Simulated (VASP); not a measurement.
# TiRh3 (Pm-3m) in VASP: further runs, part 2 of 2

VASP 6.6.1. Earlier steps stand in the parts before.

## Step 4: Single point, PBEsol (volume scaled by 1.10)

File INCAR:

```
SYSTEM = TiRh3
PREC = Accurate ; ENCUT = 520
EDIFF = 1E-7 ; ISMEAR = 0
SIGMA = 0.1 ; LREAL = .FALSE.
LASPH = .TRUE. ; NELM = 80
ALGO = Fast ; ISIF = 2
LWAVE = .FALSE. ; LCHARG = .FALSE.
GGA = PS ; NBANDS = 36
```

File KPOINTS:

```
regular mesh
0
G
  12 12 12
  0 0 0
```

File POSCAR:

```
TiRh3
1.0
    3.9223506022      0.0000000000      0.0000000000
    0.0000000000      3.9223506022      0.0000000000
    0.0000000000      0.0000000000      3.9223506022
Ti Rh
1 3
Direct
    0.0000000000      0.0000000000      0.0000000000
    0.0000000000      0.5000000000      0.5000000000
    0.5000000000      0.0000000000      0.5000000000
    0.5000000000      0.5000000000      0.0000000000
```

Potentials or basis: VASP PAW PBE potentials, release 64 (Ti_sv, Rh_pv).

The run is started by

```bash
$ cat potpaw_PBE.64/Ti_sv/POTCAR potpaw_PBE.64/Rh_pv/POTCAR > POTCAR
$ mpirun -np 1 vasp_std > vasp.out
```

OUTCAR:

```text
SYSTEM = TiRh3
   PREC = Accurate
   ENCUT = 520
   EDIFF = 1E-7
   ISMEAR = 0
   LREAL = .FALSE.
   LASPH = .TRUE.
   NELM = 80
   ISIF = 2
   GGA = PS

 ion  position               nearest neighbor table
   1  0.000  0.000  0.000-   2 2.77   3 2.77   4 2.77   2 2.77   3 2.77   2 2.77   4 2.77   2 2.77
                             3 2.77   4 2.77   3 2.77   4 2.77
   2  0.000  0.500  0.500-   1 2.77   3 2.77   4 2.77   1 2.77   4 2.77   1 2.77   3 2.77   1 2.77
                             3 2.77   4 2.77   4 2.77   3 2.77
   3  0.500  0.000  0.500-   1 2.77   2 2.77   4 2.77   1 2.77   4 2.77   2 2.77   4 2.77   4 2.77
                             1 2.77   2 2.77   1 2.77   2 2.77
   4  0.500  0.500  0.000-   1 2.77   2 2.77   3 2.77   2 2.77   3 2.77   1 2.77   3 2.77   3 2.77
                             1 2.77   2 2.77   2 2.77   1 2.77

  LATTYP: Found a simple cubic cell.
 ALAT       =     3.9223506022

  Lattice vectors:

 A1 = (   3.9223506022,   0.0000000000,   0.0000000000)
 A2 = (   0.0000000000,   3.9223506022,   0.0000000000)
 A3 = (   0.0000000000,   0.0000000000,   3.9223506022)

Analysis of symmetry for initial positions (statically):
=====================================================================
 Subroutine PRICEL returns:
 Original cell was already a primitive cell.

 Routine SETGRP: Setting up the symmetry group for a
 simple cubic supercell.

 Subroutine GETGRP returns: Found 48 space group operations
 (whereof 48 operations were pure point group operations)
 out of a pool of 48 trial point group operations.

The static configuration has the point symmetry O_h .

Analysis of symmetry for dynamics (positions and initial velocities):
=====================================================================
 Subroutine PRICEL returns:
 Original cell was already a primitive cell.

 Routine SETGRP: Setting up the symmetry group for a
 simple cubic supercell.

 Subroutine GETGRP returns: Found 48 space group operations
 (whereof 48 operations were pure point group operations)
 out of a pool of 48 trial point group operations.

The dynamic configuration has the point symmetry O_h .

 Subroutine INISYM returns: Found 48 space group operations
 (whereof 48 operations are pure point group operations),
 and found     1 'primitive' translations

----------------------------------------------------------------------------------------

                                     Primitive cell

  volume of cell :      60.3447

  direct lattice vectors                    reciprocal lattice vectors
     3.922350602  0.000000000  0.000000000     0.254949162  0.000000000  0.000000000
     0.000000000  3.922350602  0.000000000     0.000000000  0.254949162  0.000000000
     0.000000000  0.000000000  3.922350602     0.000000000  0.000000000  0.254949162

  length of vectors
     3.922350602  3.922350602  3.922350602     0.254949162  0.254949162  0.254949162

  position of ions in fractional coordinates (direct lattice)
     0.000000000  0.000000000  0.000000000
     0.000000000  0.500000000  0.500000000
     0.500000000  0.000000000  0.500000000
     0.500000000  0.500000000  0.000000000

  ion indices of the primitive-cell ions
   primitive index   ion index
                 1           1
                 2           2
                 3           3
                 4           4

----------------------------------------------------------------------------------------

 KPOINTS: regular mesh

Automatic generation of k-mesh.
 Grid dimensions read from file:
 generate k-points for:   12   12   12

 Generating k-lattice:

  Cartesian coordinates                     Fractional coordinates (reciprocal lattice)
     0.021245764  0.000000000  0.000000000     0.083333333  0.000000000  0.000000000
     0.000000000  0.021245764  0.000000000     0.000000000  0.083333333  0.000000000
     0.000000000  0.000000000  0.021245764     0.000000000  0.000000000  0.083333333

  Length of vectors
     0.021245764  0.021245764  0.021245764

  Shift w.r.t. Gamma in fractional coordinates (k-lattice)
     0.000000000  0.000000000  0.000000000

 Subroutine IBZKPT returns following result:
 ===========================================

 Found     84 irreducible k-points:

 Following reciprocal coordinates:
            Coordinates               Weight
  0.000000  0.000000  0.000000      1.000000
  0.083333  0.000000  0.000000      6.000000
  0.166667  0.000000  0.000000      6.000000
  0.250000  0.000000  0.000000      6.000000
  0.333333  0.000000  0.000000      6.000000
  0.416667  0.000000  0.000000      6.000000
[... 16 lines left out ...]
  0.333333  0.333333  0.000000     12.000000
  0.416667  0.333333  0.000000     24.000000
 [... further k-points ...]
   k-points           NKPTS =     84   k-points in BZ     NKDIM =     84   number of bands    NBANDS=     36
   number of dos      NEDOS =    301   number of ions     NIONS =      4
   total plane-waves  NPLWV =  27000
   dimension x,y,z NGX =    30 NGY =   30 NGZ =   30
   dimension x,y,z NGXF=    60 NGYF=   60 NGZF=   60
   ions per type =               1   3
   NGX,Y,Z   is equivalent  to a cutoff of  12.72, 12.72, 12.72 a.u.
   NGXF,Y,Z  is equivalent  to a cutoff of  25.43, 25.43, 25.43 a.u.
 SYSTEM =  TiRh3
   PREC   = accura    normal or accurate (medium, high low for compatibility)
   ISTART =      0    job   : 0-new  1-cont  2-samecut
   ICHARG =      2    charge: 1-file 2-atom 10-const
   ISPIN  =      1    spin polarized calculation?
   LNONCOLLINEAR =      F non collinear calculations
   LSORBIT =      F    spin-orbit coupling
   LASPH  =      T    aspherical Exc in radial PAW
   ENCUT  =  520.0 eV  38.22 Ry    6.18 a.u.   7.29  7.29  7.29*2*pi/ulx,y,z
   NELM   =     80;   NELMIN=  2; NELMDL= -5     # of ELM steps
   EDIFF  = 0.1E-06   stopping-criterion for ELM
   LREAL  =      F    real-space projection
   EDIFFG = 0.1E-05   stopping-criterion for IOM
   NSW    =      0    number of steps for IOM
   IBRION =     -1    ionic relax: 0-MD 1-quasi-New 2-CG
   NFREE  =      0    steps in history (QN), initial steepest desc. (CG)
   ISIF   =      2    stress and relaxation
   ISYM   =      2    0-nonsym 1-usesym 2-fastsym
   POTIM  = 0.5000    time-step for ionic-motion
   TEBEG  =    0.0;   TEEND  =   0.0 temperature during run
   PSTRESS=    0.0 pullay stress
   NELECT =      57.0000    total number of electrons
   NUPDOWN=      -1.0000    fix difference up-down
   EMIN   =  10.00;   EMAX   =-10.00  energy-range for DOS
   EFERMI =   0.00;   METHOD = LEGACY
   ISMEAR =     0;   SIGMA  =   0.10  broadening in eV -4-tet -1-fermi 0-gaus
   EFERMI_NEDOS =   21; number of points for ismear=-14 and -15
   IALGO  =     68    algorithm
   IMIX   =      4    mixing-type and parameters
     AMIX     =   0.40;   BMIX     =  1.00
     AMIX_MAG =   1.60;   BMIX_MAG =  1.00
  volume/ion in A,a.u.               =      15.09       101.81
  Fermi-wavevector in a.u.,A,eV,Ry     =   1.606276  3.035421 35.104678  2.580121
  Thomas-Fermi vector in A             =   2.702489
   LORBIT       =      0    0 simple, 1 ext, 2 COOP (PROOUT), +10 PAW based schemes
   GGA     = PS    functional components
   LHFCALC =     F    Hartree Fock is set to
   AEXX    =    0.0000 exact exchange contribution
   IVDW    =     0    specifies the selected vdW correction
   LEPSILON=     F    determine dielectric tensor
   LRPA    =     F    only Hartree local field effects (RPA)
 non-spin polarized calculation
 RMM-DIIS sequential band-by-band and
 Gauss-broadening in eV      SIGMA  =   0.10
  energy-cutoff  :      520.00
  volume of cell :       60.34
 maximum number of plane-waves:      1647
 NGX is ok and might be reduce to    30
   NGX = 15   NGY = 15   NGZ = 15

 number of electron      56.9999979 magnetization

 Free energy of the ion-electron system (eV)
  ---------------------------------------------------
  ext. energy  EPLUGINS =         0.00000000
  ---------------------------------------------------
  free energy    TOTEN  =       -34.94759199 eV

  energy without entropy =      -34.92679029  energy(sigma->0) =      -34.93719114

 E-fermi :   9.8630     XC(G=0): -13.3004

 val. band max:        9.8599699737   @ k =   0.3333   0.0833   0.0833
 cond. band min:       9.8706605958   @ k =   0.3333   0.2500   0.1667
 fundamental gap:      0.0106906221
 Fermi energy:         9.8630419161

 k-point     1 :       0.0000    0.0000    0.0000
  band No.  band energies     occupation
      1     -47.0372      2.00000
      2     -36.3947      2.00000
      3     -36.3947      2.00000
      4     -36.3947      2.00000
      5     -36.1771      2.00000
      6     -36.1771      2.00000
[... 925 lines left out ...]
     35      12.7215      0.00000
     36      14.4641      0.00000

 [... further k-points ...]
[... 5 lines left out ...]
  --------------------------------------------------------------------------------------
  -------------------------------------------------------------------------------------
  Total       -7.3999128     -7.3999128     -7.3999128      0.0000000      0.0000000     -0.0000000
  in kB     -196.4707730   -196.4707730   -196.4707730      0.0000000      0.0000000     -0.0000000
  external PRESSURE =    -196.4707730 kB  Pullay stress =       0.0000000 kB

 VOLUME and BASIS-vectors are now :
 -----------------------------------------------------------------------------
  energy-cutoff  :      520.00
  volume of cell :       60.34
      direct lattice vectors                 reciprocal lattice vectors
     3.922350602  0.000000000  0.000000000     0.254949162  0.000000000  0.000000000
     0.000000000  3.922350602  0.000000000     0.000000000  0.254949162  0.000000000
     0.000000000  0.000000000  3.922350602     0.000000000  0.000000000  0.254949162

 POSITION                                       TOTAL-FORCE (eV/Angst)
 -----------------------------------------------------------------------------------
      0.00000      0.00000      0.00000         0.000000      0.000000      0.000000
      0.00000      1.96118      1.96118         0.000000      0.000000      0.000000
      1.96118      0.00000      1.96118         0.000000      0.000000      0.000000
      1.96118      1.96118      0.00000         0.000000      0.000000      0.000000
 -----------------------------------------------------------------------------------
    total drift:                                0.000000      0.000000     -0.000000

  FREE ENERGIE OF THE ION-ELECTRON SYSTEM (eV)
  ---------------------------------------------------
  free  energy   TOTEN  =       -34.9475919928 eV

  energy  without entropy=      -34.9267902863  energy(sigma->0) =      -34.93719114
```

stdout:

```text
POSCAR found type information on POSCAR TiRh
[... 50 lines left out ...]
 num prob  num prob  num prob  num prob  num prob  num prob  num prob  num prob  num prob  num prob  num prob  num prob  num prob  num prob  num prob  num prob  num prob  num prob  num prob  num prob  num prob  num prob  num prob  num prob  num prob  num prob  num prob  num prob  num prob  num prob  num prob  num prob  num prob  num prob  num prob  num prob  num prob  num prob  num prob  num prob  num prob  num prob  num prob  num prob  num prob  num prob  num prob  num prob  num prob  num prob  num prob  num prob  num prob  num prob  num prob  num prob  num prob  num prob  num prob  num prob  num prob  num prob  num prob RMM:  26    -0.349475928045E+02    0.20347E-06   -0.53237E-06  6891   0.764E-03    0.286E-02
 num prob  num prob  num prob  num pr
```

Wall time 2.9 min (1 thread of AMD EPYC 9R45 (Zen 5), shared host); peak memory 0.24 GiB.

What came out:

```yaml
Free_energy: -34.9476 eV
Pressure: -19.6 GPa
```

Caveat: the PAW data sets were made with another functional, which shifts forces and pressure a little.

## Step 5: Summary

| cell | further INCAR settings | gap on the mesh (eV) | pressure (GPa) |
| --- | --- | --- | --- |
| a = 3.641 Å, 4 atoms | ALGO = Fast; EDIFF = 1e-06; NBANDS = 36 | none | 44.8 |
| a = 3.682 Å, 4 atoms | ALGO = Fast; EDIFF = 1e-06; NBANDS = 36 | none | 30.6 |
| a = 3.922 Å, 4 atoms | ALGO = Fast; EDIFF = 1e-07; NBANDS = 36 | none | -19.6 |

Alike in all rows: task single point; level PBEsol; potentials or basis VASP PAW PBE potentials, release 64 (Ti_sv, Rh_pv); no spin polarisation; k mesh 12 × 12 × 12; cutoff (eV) 520; smearing gaussian 0.1 eV.

Caveats: the PAW data sets were made with another functional, which shifts forces and pressure a little.

Absolute energies hang on the potentials; compare differences alone.
